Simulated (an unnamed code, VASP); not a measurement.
# Cross-check of HRh between VASP and the unnamed code

Wanted: the spread between two codes on one cell, functional and k mesh. The cell is taken from a series of runs on this material, whose earlier steps may have relaxed, scaled, displaced or heated it; both programs get it as it stands.

Calculated with the unnamed code; plane waves, with VASP 6.6.1 beside it; PBEsol.

### 1. The starting structure

The structure is cubic, space group Fm-3m (No. 225). Conventional cell: a = 3.990 Å, b = 3.990 Å, c = 3.990 Å, α = 90.00°, β = 90.00°, γ = 90.00°. H has 6 Rh at 1.99 Å nearest. Rh has 6 H at 1.99 Å nearest. Farther neighbours are not listed.

### 2. VASP: zone-centre phonons, PBEsol

Second derivatives magnify differences that forces hide, and they need a tight electronic threshold.

Lines of VASP's logs that name or quote its potential files are left out.

INCAR

```
SYSTEM = HRh
PREC = Accurate
ENCUT = 500
EDIFF = 1E-08
NELM = 120
ISMEAR = 1
SIGMA = 0.2
LREAL = .FALSE.
ALGO = Normal
GGA = PS
NBANDS = 14
LASPH = .TRUE.
LORBIT = 11
LWAVE = .FALSE.
LCHARG = .FALSE.
ISIF = 2
IBRION = 8
GGA_COMPAT = .FALSE.
KPAR = 2
```

POSCAR

```
HRh
1.0
    0.0000000000      1.9947952469      1.9947952469
    1.9947952469      0.0000000000      1.9947952469
    1.9947952469      1.9947952469      0.0000000000
H Rh
1 1
Direct
    0.5000000000      0.5000000000      0.5000000000
    0.0000000000      0.0000000000      0.0000000000
```

KPOINTS

```
Automatic mesh
0
Gamma
20 20 20
0 0 0
```

PAW data sets: H and Rh_pv (PBE family, release 64).

Started as:

```console
$ mpirun -np 2 vasp_std
```

Numbers of over 12 decimals in the logs are rounded to 6 here.

The program printed:

```text
[banner, memory and clock lines left out]
running    2 mpi-ranks, on    1 nodes
 distrk:  each k-point on    1 cores,    2 groups
 distr:  one band on    1 cores,    1 groups

 POSCAR found type information on POSCAR H Rh
 POSCAR found :  2 types and       2 ions
|                                                                             |
|               ----> ADVICE to this user running VASP <----                  |
|                                                                             |
|     You enforced a specific xc type in the INCAR file but a different       |
|     [... a line on the potential file left out ...]
|     I HOPE YOU KNOW WHAT YOU ARE DOING!                                     |
|                                                                             |

 LDA part: xc-table for (Slater+PW92), standard interpolation
 POSCAR, INCAR and KPOINTS ok, starting setup
 FFT: planning ... GRIDC
 FFT: planning ... GRID_SOFT
 FFT: planning ... GRID
 WAVECAR not read
 entering main loop
       N       E                     dE             d eps       ncg     rms          rms(c)
DAV:   1     0.122549191476E+03    0.12255E+03   -0.92814E+03  7176   0.121E+03
DAV:   2    -0.102562171651E+02   -0.13281E+03   -0.12637E+03  7822   0.348E+02
DAV:   3    -0.120403577438E+02   -0.17841E+01   -0.17805E+01  8440   0.443E+01
DAV:   4    -0.120486763624E+02   -0.83186E-02   -0.83175E-02  8610   0.311E+00
DAV:   5    -0.120487793388E+02   -0.10298E-03   -0.10297E-03  8738   0.317E-01    0.134E+01
DAV:   6    -0.114665574350E+02    0.58222E+00   -0.10336E+00  8404   0.145E+01    0.498E+00
DAV:   7    -0.114621279593E+02    0.44295E-02   -0.68792E-02  8668   0.171E+00    0.257E+00
DAV:   8    -0.114593153722E+02    0.28126E-02   -0.56312E-03  8452   0.104E+00    0.119E-01
DAV:   9    -0.114591949973E+02    0.12037E-03   -0.56285E-04  8776   0.329E-01    0.352E-02
DAV:  10    -0.114591802054E+02    0.14792E-04   -0.27622E-05  8812   0.726E-02    0.986E-03
DAV:  11    -0.114591790530E+02    0.11524E-05   -0.11446E-06  8938   0.100E-02    0.422E-03
DAV:  12    -0.114591789688E+02    0.84229E-07   -0.99867E-08  8656   0.404E-03    0.261E-04
DAV:  13    -0.114591789566E+02    0.12215E-07   -0.40748E-09  6224   0.802E-04    0.229E-04
DAV:  14    -0.114591789613E+02   -0.47721E-08   -0.19228E-10  5414   0.162E-04
   1 F= -.11459179E+02 E0= -.11457577E+02  d E =-.480658E-02
 Linear response reoptimize wavefunctions to high precision
DAV:   1    -0.114591789579E+02    0.33829E-08   -0.66375E-11  5870   0.108E-04
DAV:   2    -0.114591789579E+02   -0.40927E-11   -0.42416E-12  4664   0.248E-05
 Linear response DOF=           2
 Linear response progress:
  Degree of freedom:   1/  2
       N       E                     dE             d eps       ncg     rms          rms(c)
RMM:   1    -0.128501025670E-01   -0.12850E-01    0.24236E-02 37883   0.800E-01
RMM:   2    -0.133345885465E-01   -0.48449E-03   -0.27269E-04 28896   0.113E-01    0.478E-02
RMM:   3    -0.134906339727E-01   -0.15605E-03   -0.34521E-05 29388   0.384E-02    0.264E-02
RMM:   4    -0.137591827338E-01   -0.26855E-03   -0.32799E-05 30275   0.373E-02    0.263E-03
RMM:   5    -0.137797455284E-01   -0.20563E-04   -0.95905E-07 29858   0.817E-03    0.418E-04
RMM:   6    -0.137794243681E-01    0.32116E-06   -0.91494E-08 32341   0.224E-03    0.261E-04
RMM:   7    -0.137799075241E-01   -0.48316E-06   -0.11851E-08 32726   0.681E-04    0.596E-05
RMM:   8    -0.137802075740E-01   -0.30005E-06   -0.23121E-09 30930   0.223E-04    0.131E-05
RMM:   9    -0.137802182025E-01   -0.10628E-07   -0.10038E-09 32242   0.789E-05    0.392E-06
RMM:  10    -0.137802128860E-01    0.53164E-08   -0.80847E-10 32310   0.323E-05    0.666E-07
 first order change of Fermi-energy  -0.44340E-03
 force on displaced ion       1 direction 1 :  -0.443   0.000   0.000
 Linear response progress:
  Degree of freedom:   2/  2
       N       E                     dE             d eps       ncg     rms          rms(c)
RMM:   1    -0.346966468409E+00   -0.34697E+00    0.26254E+01 18264   0.859E+01
RMM:   2    -0.480450988544E+00   -0.13348E+00   -0.12051E-01 27036   0.335E+00    0.773E-02
RMM:   3    -0.480158746648E+00    0.29224E-03   -0.11047E-03 30362   0.307E-01    0.377E-02
RMM:   4    -0.479373470888E+00    0.78528E-03   -0.18120E-04 33257   0.119E-01    0.113E-02
RMM:   5    -0.479193635727E+00    0.17984E-03   -0.13643E-05 34860   0.247E-02    0.245E-03
RMM:   6    -0.479185786675E+00    0.78491E-05   -0.12987E-06 33892   0.625E-03    0.503E-04
RMM:   8    -0.479197457163E+00    0.25450E-05   -0.62046E-07 32520   0.102E-03    0.237E-05
RMM:   9    -0.479197289040E+00    0.16812E-06   -0.40292E-07 35419   0.365E-04    0.104E-05
RMM:  10    -0.479197211103E+00    0.77937E-07   -0.28773E-07 36010   0.211E-04    0.259E-06
RMM:  11    -0.479197189485E+00    0.21618E-07   -0.18313E-07 35399   0.152E-04    0.249E-06
RMM:  12    -0.479197214438E+00   -0.24953E-07   -0.14948E-07 34056   0.134E-04    0.147E-06
RMM:  13    -0.479197233851E+00   -0.19413E-07   -0.13611E-07 32734   0.124E-04    0.112E-06
RMM:  14    -0.479197250909E+00   -0.17058E-07   -0.12168E-07 31378   0.119E-04    0.297E-07
RMM:  15    -0.479197251945E+00   -0.10367E-08   -0.11127E-07 22241   0.115E-04    0.102E-07
RMM:  16    -0.479197251336E+00    0.60915E-09   -0.10096E-07 17731   0.113E-04    0.174E-07
RMM:  17    -0.479197251303E+00    0.33073E-10   -0.97960E-08 17071   0.112E-04    0.227E-07
 first order change of Fermi-energy   0.14905E-03
 force on displaced ion       2 direction 1 :  -0.445   0.000   0.000
 Linear response finished
```

OUTCAR, selected parts (step 2):

```text
ion  position               nearest neighbor table
   1  0.500  0.500  0.500-   2 1.99   2 1.99   2 1.99   2 1.99   2 1.99   2 1.99
   2  0.000  0.000  0.000-   1 1.99   1 1.99   1 1.99   1 1.99   1 1.99   1 1.99

  LATTYP: Found a face centered cubic cell.
 ALAT       =     3.9895904938

 Subroutine GETGRP returns: Found 48 space group operations
 (whereof 48 operations were pure point group operations)

The static configuration has the point symmetry O_h .

 Found    256 irreducible k-points:

   k-points           NKPTS =    256   k-points in BZ     NKDIM =    256   number of bands    NBANDS=     14

   dimension x,y,z NGX =    24 NGY =   24 NGZ =   24
   dimension x,y,z NGXF=    48 NGYF=   48 NGZF=   48

   ENCUT  =  500.0 eV  36.75 Ry    6.06 a.u.   5.14  5.14  5.14*2*pi/ulx,y,z

   NELECT =      16.0000    total number of electrons

 k-points in reciprocal lattice and weights: Automatic mesh
   0.00000000  0.00000000  0.00000000       0.000
   0.05000000  0.00000000  0.00000000       0.001
   0.10000000  0.00000000  0.00000000       0.001
   0.15000000  0.00000000  0.00000000       0.001
   0.20000000  0.00000000  0.00000000       0.001
   0.25000000  0.00000000  0.00000000       0.001
   0.30000000  0.00000000  0.00000000       0.001
   0.35000000  0.00000000  0.00000000       0.001
   0.40000000  0.00000000  0.00000000       0.001
[...]
-0.30000000  0.50000000  0.20000000       0.002
  -0.25000000  0.50000000  0.25000000       0.001

 average (electrostatic) potential at core
       1 -26.3089       2 -71.2249

  Total       -0.0090567     -0.0090567     -0.0090567     -0.0000000      0.0000000      0.0000000
  in kB       -0.9140186     -0.9140186     -0.9140186     -0.0000000      0.0000000      0.0000000
  external PRESSURE =      -0.9140186 kB  Pullay stress =       0.0000000 kB

  energy-cutoff  :      500.00
  volume of cell :       15.88
      direct lattice vectors                 reciprocal lattice vectors
     0.000000000  1.994795247  1.994795247    -0.250652292  0.250652292  0.250652292
     1.994795247  0.000000000  1.994795247     0.250652292 -0.250652292  0.250652292
     1.994795247  1.994795247  0.000000000     0.250652292  0.250652292 -0.250652292

 POSITION                                       TOTAL-FORCE (eV/Angst)
 -----------------------------------------------------------------------------------
      1.99480      1.99480      1.99480         0.000000      0.000000      0.000000
      0.00000      0.00000      0.00000        -0.000000     -0.000000     -0.000000
 -----------------------------------------------------------------------------------
    total drift:                                0.000000     -0.000000     -0.000000

 Eigenvectors and eigenvalues of the dynamical matrix
 ----------------------------------------------------

   1 f  =   10.456364 THz    65.699275 2PiTHz  348.786774 cm-1    43.244029 meV
             X         Y         Z           dx          dy          dz
      1.994795  1.994795  1.994795     0.000000    0.995152    0.000000
      0.000000  0.000000  0.000000     0.000000   -0.098350    0.000000

   2 f  =   10.456364 THz    65.699275 2PiTHz  348.786774 cm-1    43.244029 meV
             X         Y         Z           dx          dy          dz
      1.994795  1.994795  1.994795     0.995152    0.000000    0.000000
      0.000000  0.000000  0.000000    -0.098350    0.000000    0.000000

   3 f  =   10.456364 THz    65.699275 2PiTHz  348.786774 cm-1    43.244029 meV
             X         Y         Z           dx          dy          dz
      1.994795  1.994795  1.994795     0.000000    0.000000    0.995152
      0.000000  0.000000  0.000000     0.000000    0.000000   -0.098350

   4 f/i=    0.002601 THz     0.016339 2PiTHz    0.086743 cm-1     0.010755 meV
             X         Y         Z           dx          dy          dz
      1.994795  1.994795  1.994795    -0.098350    0.000000    0.000000
      0.000000  0.000000  0.000000    -0.995152    0.000000    0.000000

   5 f/i=    0.002601 THz     0.016339 2PiTHz    0.086743 cm-1     0.010755 meV
             X         Y         Z           dx          dy          dz
      1.994795  1.994795  1.994795     0.000000    0.000000   -0.098350
      0.000000  0.000000  0.000000     0.000000    0.000000   -0.995152

   6 f/i=    0.002601 THz     0.016339 2PiTHz    0.086743 cm-1     0.010755 meV
             X         Y         Z           dx          dy          dz
      1.994795  1.994795  1.994795     0.000000   -0.098350    0.000000
      0.000000  0.000000  0.000000     0.000000   -0.995152    0.000000

 ELASTIC MODULI CONTR FROM IONIC RELAXATION (kBar)
 Direction    XX          YY          ZZ          XY          YZ          ZX
 --------------------------------------------------------------------------------
 XX           0.0000      0.0000      0.0000      0.0000      0.0000      0.0000
 YY           0.0000      0.0000      0.0000      0.0000      0.0000      0.0000
 ZZ           0.0000      0.0000      0.0000      0.0000      0.0000      0.0000
 XY           0.0000      0.0000      0.0000      0.0000      0.0000      0.0000
 YZ           0.0000      0.0000      0.0000      0.0000      0.0000      0.0000
 ZX           0.0000      0.0000      0.0000      0.0000      0.0000      0.0000
 --------------------------------------------------------------------------------
```

### 3. The unnamed code: zone-centre phonons, PBEsol

The unnamed code runs on its PAW soft_1 files.

The same cell, functional, mesh and smearing now go to the unnamed code, which takes its cutoff from its data sets.

input.yaml

```yaml
crystal:
  lattice:
    - [0.0, 1.9947952469, 1.9947952469]
    - [1.9947952469, 0.0, 1.9947952469]
    - [1.9947952469, 1.9947952469, 0.0]
  atoms:
    - { symbol: H, position: [0.5, 0.5, 0.5] }
    - { symbol: Rh, position: [0.0, 0.0, 0.0] }
kpoints:
  mp_grid: { grid: [20, 20, 20] }
hamiltonian:
  xc: pbesol
  pseudopotentials: { kind: paw, paw: { folder: soft_1 }, xc_functional: pbe }
scf:
  occupations: { method: methfessel_paxton, width: 0.2 }
output:
  eigenvalues: true
phonons:
  method: dfpt
```

Started as:

```console
$ dft run input.yaml --threads 4 --pin off --max-ram 10240MiB --backend cpu --events-out ev --progress --plain --runs-dir out
```

The program printed:

```text
Engine: dft, x86_64-unknown-linux-gnu
Pseudopotentials: kind: paw
Pseudopotential: H, paw, valence charge 1, recommended cutoff 420 eV (normal), soft_1/H.paw
Pseudopotential: Rh, paw, valence charge 17, recommended cutoff 420 eV (normal), soft_1/Rh.paw
Functional definition: PBEsol
  exchange = pbesol_x
  correlation = pbesol_c
Crystal: 2 atoms, lattice volume = 15.875 Å³
Basis set: ecut = 420 eV, 331 PW (Γ), exchange–correlation on 40×40×40 points (8 copies of the dense FFT grid, shifted against one another)
Bands: 13, of which v1, the nominal top of the filled ones, is band 9 counted from 1 (8 counted from 0)
Symmetry: 48 space group operations
k-points: 641 of 8000 (irreducible under 8 space group operations, time reversal used)
Non-local potential: H, projectors of the file, l = 0: 2, l = 1: 1
Non-local potential: Rh, projectors of the file, l = 0: 3, l = 1: 2, l = 2: 2, l = 3: 1
PAW form: soft (Blöchl's): semilocal exchange-correlation on the pseudo side does not see the compensation charge
PAW frozen core: Rh, regenerated for the run's functional, and the local potential with it (the file was generated under x = pbe(κ = 0.804, μ = 0.219515), c = pbe(β = 0.066725))
PAW one-centre angular grid: H, 110 points (default); XC on 64 Gauss nodes
PAW one-centre angular grid: Rh, 590 points (default); XC on 64 Gauss nodes
Initial density: superposition of atomic densities (chi_scale 0.1, normalization cell, long waves kept (reshape's long-wave potential 0.00 eV rms))
Initial wavefunctions: pseudopotential atomic-orbital guess
Functional: x = pbesol(κ = 0.804, μ = 0.123457), c = pbesol(β = 0.046)
SCF iter   1: F=—  HF=-6355.021170 eV  |F-HF|=—  |Δ(HF+E_count)|=         —  Δρ=1.02e-1  dr2=1.86e0  ethr=3.10e-3  ⟨swp⟩=4.9  Hψ=40364  notcnv=0
preconditioner: auto → none  [metal: Δε(μ)=0.009 eV  Ē_g=11.739 eV  σ=0.200 eV  W_gap=0.04  n_scr=8 (ndim 8)  ℏωp=29.5 eV  f_vac=0.000  D(μ)=2.30/eV (n_scr^D=26)  sad-step TF]
SCF iter   2: F=—  HF=-6354.516478 eV  |F-HF|=—  |Δ(HF+E_count)|=   5.05e-1  S|Δr|=    0.00e0  Δρ=3.49e-2  dr2=2.02e-1  ethr=3.10e-3  ⟨swp⟩=2.6  Hψ=19741  notcnv=0
SCF iter   3: F=—  HF=-6354.460332 eV  |F-HF|=—  |Δ(HF+E_count)|=   5.61e-2  S|Δr|=    0.00e0  Δρ=8.43e-3  dr2=3.90e-3  ethr=1.12e-3  ⟨swp⟩=2.0  Hψ=13394  notcnv=0
SCF iter   4: F=—  HF=-6354.462573 eV  |F-HF|=—  |Δ(HF+E_count)|=   2.24e-3  S|Δr|=    0.00e0  Δρ=1.36e-3  dr2=1.43e-4  ethr=2.17e-5  ⟨swp⟩=2.1  Hψ=12716  notcnv=0
SCF iter   5: F=—  HF=-6354.462622 eV  |F-HF|=—  |Δ(HF+E_count)|=   4.87e-5  S|Δr|=    0.00e0  Δρ=1.31e-4  dr2=1.95e-6  ethr=7.95e-7  ⟨swp⟩=2.5  Hψ=13145  notcnv=0
SCF iter   6: F=—  HF=-6354.462621 eV  |F-HF|=—  |Δ(HF+E_count)|=   7.65e-7  S|Δr|=    0.00e0  Δρ=6.80e-6  dr2=7.05e-9  ethr=1.08e-8  ⟨swp⟩=2.5  Hψ=11967  notcnv=0
SCF iter   7: F=—  HF=-6354.462621 eV  |F-HF|=—  |Δ(HF+E_count)|=  8.35e-10  S|Δr|=    0.00e0  Δρ=8.67e-7  dr2=5.60e-11  ethr=3.92e-11  ⟨swp⟩=2.5  Hψ=14322  notcnv=0
SCF iter   8: F=-6354.462621 eV  HF=-6354.462621 eV  |F-HF|=1.82e-12  |Δ(HF+E_count)|=  9.09e-12  S|Δr|=    0.00e0  Δρ=1.34e-7  dr2=1.29e-12  ethr=1.00e-12  ⟨swp⟩=5.0  Hψ=31338  notcnv=0
SCF 1 converged in 8 iterations: F = -6354.462621 eV  dr2 = 1.29e-12
  greatest PAW one-centre occupation: 0.999 electrons in one spin orbital (limit 2), on the Rh atom at site 1 (counted from 0), in its partial waves of l = 0
DFPT response loops at Γ: preconditioner auto → Kerker (q_TF=auto, 2.786 Å⁻¹) (partly filled bands, converged f_vac=0.000); β = 1.00, the filter's whole step (`scf.mixing.beta` (0.50) is not read by the response loops under this deck's `scf.mixing.preconditioner`; to damp them name `kerker` or `kerker_dos`, under which they read `scf.mixing.beta`, and type it under 1.00, their step now; both keys bind the ground state too); Broyden in place of MSR1
SCF converged after 8 iterations
Stability not checked: this state was not tested for a lower state beside it, because cold or Methfessel-Paxton smearing, or corrected tetrahedra, fill the levels in a way that the test cannot read (fill_not_monotonic; see scf.lower_state_search)
Free energy (F): -6354.462621 eV
Harris-Foulkes:  -6354.462621 eV  (|F-HF|=1.82e-12)
Internal energy: -6354.457806 eV  (E = F + TS)
E sigma→0 (E₀):  -6354.461417 eV
Entropy (-TS):   -0.004815 eV (-2.407 meV/atom)
Fermi energy:    20.309182 eV
--- Per-component energies (eV) ---
  E_band       = -106.832610
  E_kinetic    = 551.242496
  E_local      = -1576.988993  (includes V_loc(G=0)·N_el)
  E_nonlocal   = 302.608323
  E_hartree    = 585.551080
  E_xc         = -209.656009
  E_vxc        = -264.469562  (∫ρ·V_xc dr)
  E_paw        = -3541.143734  (= ΣΔE_a)
  E_vpaw       = -290.327271  (= ΣTr[D̂ρ^β])
  E_aug_tail   = 0.000287  (compensation charges beyond the density's cutoff)
  E_ewald      = -2466.347456
  E_core_change = 0.276201  (= ΣΔE_core)
  E_smearing   = -0.004815  (= −TS)
  E_closure    = -0.000000  (closes the sum)
  Σ components = -6354.462621   (vs F -6354.462621, Δ=0.00e0)
--- Band table (eV; the first three rows and the last of 641) ---
  k-point 0: bands = [... 5 lower, 17.3243, 17.3243, 17.3243, 18.9275, 18.9275, 32.0140, 35.1236, 37.0523]
  k-point 1: bands = [... 5 lower, 17.2821, 17.3578, 17.3578, 18.9024, 18.9024, 31.5818, 35.2364, 37.1792]
  k-point 2: bands = [... 5 lower, 17.1607, 17.4454, 17.4454, 18.8437, 18.8437, 30.6281, 35.5298, 37.5472]
  k-point 640: bands = [... 5 lower, 16.5393, 16.5393, 18.5029, 20.7848, 25.3644, 27.3711, 27.3711, 28.6815]
--- Phonons (Γ-DFPT): 2 representative perturbations + reference, on 641 of 8000 k-points (Σ response iterations 7) ---
  k mesh reduced under 8 symmetry operations, with k and −k counted as one. Each operation leaves every solved perturbation unchanged. A smaller set is not used because it would not reduce the number of displacements times k-points to solve
  ASR residual: 6.910e-5 → 0.000e0 eV/Å²; symmetrization residual: 2.688e-7 eV/Å²
  ASR residual per site (eV/Å²): 6.40e-6 6.91e-5
  Γ frequencies (cm⁻¹): 0.00 0.00 0.00 344.07 344.07 344.07
  non-analytic LO–TO correction: not included (Born effective charges unavailable; polar crystals: no LO–TO splitting at Γ)
```

It took 9.8 s on 4 threads of Intel Xeon Platinum 8375C at 2.90GHz (Ice Lake), shared host; peak memory 0.69 GiB.

In the SCF lines HF is the Harris–Foulkes energy and dr2 the Hartree energy of the density residual, in eV; the loop may stop once dr2 is under the threshold and the program's other checks hold. Hψ counts applications of the Hamiltonian.

### 4. Differences

Known differences besides the potentials themselves: the data sets hold 18 valence electrons in the unnamed code (on its PAW soft_1 files) and 16 in VASP; the cutoff is 420 eV in the unnamed code and 500 eV in VASP; the unnamed code makes its cores anew for this functional, VASP keeps those of its PBE data sets. Total energies have different zeros and are not compared.

The two programs side by side:

```csv
quantity,unnamed code,VASP,difference
optical mode 1 to 3 (cm⁻¹),344.1,348.8,-1.35 %
```

Modes are paired by rising frequency, not by their patterns, so a pair may set unlike modes beside each other; they are those without the splitting of longitudinal modes.

### 5. Results

| Item | Value |
| --- | --- |
| r.m.s. difference of the optical zone-centre modes, each program's sorted by frequency (zone-centre phonons, PBEsol) | 4.7 cm⁻¹ |
| difference in optical mode 1 to 3 (zone-centre phonons, PBEsol) | -1.4 % |

The r.m.s. difference of the optical zone-centre modes, each program's sorted by frequency is 4.7 cm⁻¹ (zone-centre phonons, PBEsol). The data sets hold unlike numbers of valence electrons (18 in the unnamed code and 16 in VASP), so part of the differences may come from the potentials. Among the rows given in per cent, the largest difference of the zone-centre phonons, PBEsol pair is in optical mode 1 to 3, -1.4 %. 1 further pair of this series is not shown here. Such differences can come from data sets, numerical settings and the points named under the comparisons, not from the functional's error against experiment.

[Lines on the potential files, build, host, timing and source positions are cut from VASP's logs without a mark.]

[Logs are printed without paths, hosts, clocks, repeated set-up lines and the standing remarks that a program may print on its own settings, such as how far it seeks lower states.]

[Hosts, paths, dates, database ids (printed as entryN), source tags and the programs' standing remarks are cut or masked in the printed files.]

[VASP runs that did not converge can be left out without a line of their own.]
